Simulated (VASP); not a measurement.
# Settings for BaZrO₃: equation of state

BaZrO₃, Pm-3m (no. 221), 5 atoms in the cell. PBEsol; PAW potentials Ba_sv, Zr_sv, O (PBE set). VASP 6.6.1.

Wanted: equilibrium volume within 0.2 %; bulk modulus within 1 %.

What the run is for: equation of state; Accuracy asked: standard.

The series start from Plane-wave cutoff (eV): 520; k-point mesh: 5 × 5 × 5; Volumes: 5 from 0.92 to 1.08; Precision mode (PREC): Accurate; Electronic threshold (eV): 1e-6; Aspherical gradient terms in the spheres (LASPH): yes; Start of each volume: each volume from scratch. Each series keeps the choices made before it, and each single choice may use up half of a tolerance. Times cover all steps of a run.

## Plane-wave cutoff (eV)

| Plane-wave cutoff (eV) | Equilibrium volume (Å³/atom) | Bulk modulus (GPa) | Time (s) |
|---|---|---|---|
| 320 | 14.61 | 187.7 | 31 |
| 400 | 14.72 | 161.7 | 37 |
| 460 | 14.73 | 162.1 | 43 |
| 520 | 14.73 | 162.2 | 59 |
| 600 | 14.73 | 162.2 | 59 |
| 700 | 14.73 | 162.3 | 76 |
| 840 (reference) | 14.73 | 162.3 | 109 |

Chosen: 400, the loosest value from which every tighter one stays within half of the tolerance.

## k-point mesh

| k-point mesh | Equilibrium volume (Å³/atom) | Bulk modulus (GPa) | Time (s) |
|---|---|---|---|
| 2 × 2 × 2 | 14.87 | 170.2 | 28 |
| 3 × 3 × 3 | 14.72 | 163.6 | 30 |
| 4 × 4 × 4 | 14.73 | 161.5 | 40 |
| 5 × 5 × 5 | 14.72 | 161.7 | 37 |
| 7 × 7 × 7 | 14.72 | 162.4 | 56 |
| 8 × 8 × 8 (reference) | 14.72 | 162.2 | 82 |

Chosen: 4 × 4 × 4.

## Volumes

| Volumes | Equilibrium volume (Å³/atom) | Bulk modulus (GPa) | Time (s) |
|---|---|---|---|
| 5 from 0.88 to 1.12 | 14.72 | 161.7 | 35 |
| 5 from 0.92 to 1.08 | 14.73 | 161.5 | 40 |
| 7 from 0.91 to 1.09 (reference) | 14.73 | 163.4 | 58 |

Chosen: 7 from 0.91 to 1.09; the one before it in the list is off by more than half of the tolerance.

## Precision mode (PREC)

| Precision mode (PREC) | Equilibrium volume (Å³/atom) | Bulk modulus (GPa) | Time (s) |
|---|---|---|---|
| SingleN | 14.62 | 166.7 | 39 |
| Normal | 14.7 | 163.6 | 38 |
| Accurate (reference) | 14.73 | 163.4 | 58 |

Chosen: Accurate; the one before it in the list is off by more than half of the tolerance.

## Electronic threshold (eV)

| Electronic threshold (eV) | Equilibrium volume (Å³/atom) | Bulk modulus (GPa) | Time (s) |
|---|---|---|---|
| 0.001 | 14.73 | 163.4 | 46 |
| 0.0001 | 14.73 | 163.4 | 48 |
| 1e-5 | 14.73 | 163.4 | 39 |
| 1e-6 | 14.73 | 163.4 | 58 |
| 1e-7 (reference) | 14.73 | 163.4 | 81 |

Chosen: 0.001.

## Aspherical gradient terms in the spheres (LASPH)

| Aspherical gradient terms in the spheres (LASPH) | Equilibrium volume (Å³/atom) | Bulk modulus (GPa) | Time (s) |
|---|---|---|---|
| yes | 14.73 | 163.4 | 46 |
| no | 14.73 | 163.5 | 43 |

Chosen: yes; no other choice that stays within half of the tolerance saves 30 % of the time.

## Start of each volume

| Start of each volume | Equilibrium volume (Å³/atom) | Bulk modulus (GPa) | Time (s) |
|---|---|---|---|
| each volume from scratch | 14.73 | 163.4 | 46 |
| orbitals of the volume before (WAVECAR) | 14.73 | 163.5 | 36 |

Chosen: each volume from scratch.

## All choices together

| Input | Equilibrium volume (Å³/atom) | Bulk modulus (GPa) | Time (s) |
|---|---|---|---|
| the program's defaults (naive) | 14.69 | 162.8 | 12 |
| chosen settings | 14.73 | 163.4 | 46 |
| reference settings throughout | 14.73 | 162.2 | 435 |

The tolerance is met.

## The input

INCAR:
```
GGA = PS
ISMEAR = 0
SIGMA = 0.03
LWAVE = F
LCHARG = F
ISIF = 2
NSW = 0
PREC = Accurate
LASPH = T
LREAL = F
ALGO = Normal
EDIFF = 0.001
NELM = 120
GGA_COMPAT = F
ENCUT = 400
EFERMI = MIDGAP
KPAR = 2
```

KPOINTS:
```
Automatic mesh
0
Gamma
  4 4 4
  0 0 0
```

POSCAR.step1:
```
BaZrO3
1.0
    4.0616268638      0.0000000000      0.0000000000
    0.0000000000      4.0616268638      0.0000000000
    0.0000000000      0.0000000000      4.0616268638
Ba Zr O
1 1 3
Direct
    0.0000000000      0.0000000000      0.0000000000
    0.5000000000      0.5000000000      0.5000000000
    0.5000000000      0.5000000000      0.0000000000
    0.5000000000      0.0000000000      0.5000000000
    0.0000000000      0.5000000000      0.5000000000
```

POSCAR.step2:
```
BaZrO3
1.0
    4.1057784409      0.0000000000      0.0000000000
    0.0000000000      4.1057784409      0.0000000000
    0.0000000000      0.0000000000      4.1057784409
Ba Zr O
1 1 3
Direct
    0.0000000000      0.0000000000      0.0000000000
    0.5000000000      0.5000000000      0.5000000000
    0.5000000000      0.5000000000      0.0000000000
    0.5000000000      0.0000000000      0.5000000000
    0.0000000000      0.5000000000      0.5000000000
```

POSCAR.step3:
```
BaZrO3
1.0
    4.1490003376      0.0000000000      0.0000000000
    0.0000000000      4.1490003376      0.0000000000
    0.0000000000      0.0000000000      4.1490003376
Ba Zr O
1 1 3
Direct
    0.0000000000      0.0000000000      0.0000000000
    0.5000000000      0.5000000000      0.5000000000
    0.5000000000      0.5000000000      0.0000000000
    0.5000000000      0.0000000000      0.5000000000
    0.0000000000      0.5000000000      0.5000000000
```

POSCAR.step4:
```
BaZrO3
1.0
    4.1913400000      0.0000000000      0.0000000000
    0.0000000000      4.1913400000      0.0000000000
    0.0000000000      0.0000000000      4.1913400000
Ba Zr O
1 1 3
Direct
    0.0000000000      0.0000000000      0.0000000000
    0.5000000000      0.5000000000      0.5000000000
    0.5000000000      0.5000000000      0.0000000000
    0.5000000000      0.0000000000      0.5000000000
    0.0000000000      0.5000000000      0.5000000000
```

POSCAR.step5:
```
BaZrO3
1.0
    4.2328411149      0.0000000000      0.0000000000
    0.0000000000      4.2328411149      0.0000000000
    0.0000000000      0.0000000000      4.2328411149
Ba Zr O
1 1 3
Direct
    0.0000000000      0.0000000000      0.0000000000
    0.5000000000      0.5000000000      0.5000000000
    0.5000000000      0.5000000000      0.0000000000
    0.5000000000      0.0000000000      0.5000000000
    0.0000000000      0.5000000000      0.5000000000
```

POSCAR.step6:
```
BaZrO3
1.0
    4.2735440071      0.0000000000      0.0000000000
    0.0000000000      4.2735440071      0.0000000000
    0.0000000000      0.0000000000      4.2735440071
Ba Zr O
1 1 3
Direct
    0.0000000000      0.0000000000      0.0000000000
    0.5000000000      0.5000000000      0.5000000000
    0.5000000000      0.5000000000      0.0000000000
    0.5000000000      0.0000000000      0.5000000000
    0.0000000000      0.5000000000      0.5000000000
```

POSCAR.step7:
```
BaZrO3
1.0
    4.3134859858      0.0000000000      0.0000000000
    0.0000000000      4.3134859858      0.0000000000
    0.0000000000      0.0000000000      4.3134859858
Ba Zr O
1 1 3
Direct
    0.0000000000      0.0000000000      0.0000000000
    0.5000000000      0.5000000000      0.5000000000
    0.5000000000      0.5000000000      0.0000000000
    0.5000000000      0.0000000000      0.5000000000
    0.0000000000      0.5000000000      0.5000000000
```

Commands (each step's output is kept before the next begins):
```
cat potpaw_PBE.64/Ba_sv/POTCAR potpaw_PBE.64/Zr_sv/POTCAR potpaw_PBE.64/O/POTCAR > POTCAR
cp POSCAR.step1 POSCAR
mpirun -np 2 vasp_std > vasp.out
cp POSCAR.step2 POSCAR
mpirun -np 2 vasp_std > vasp.out
cp POSCAR.step3 POSCAR
mpirun -np 2 vasp_std > vasp.out
cp POSCAR.step4 POSCAR
mpirun -np 2 vasp_std > vasp.out
cp POSCAR.step5 POSCAR
mpirun -np 2 vasp_std > vasp.out
cp POSCAR.step6 POSCAR
mpirun -np 2 vasp_std > vasp.out
cp POSCAR.step7 POSCAR
mpirun -np 2 vasp_std > vasp.out
```

The chosen input took VASP 6.6.1 46 s on 2 cores (Intel Xeon Platinum 8488C (Sapphire Rapids)), a shared host.

## An input that fails: cutoff far too low

It runs to its end, but against the unchanged starting input it is off by 2.2 % in the equilibrium volume, 26 % in the bulk modulus.

Changes against the starting input:
```
(all steps)
- PREC = Accurate
- NELM = 120
- ENCUT = 520
+ PREC = Low
+ NELM = 63
+ ENCUT = 240
```
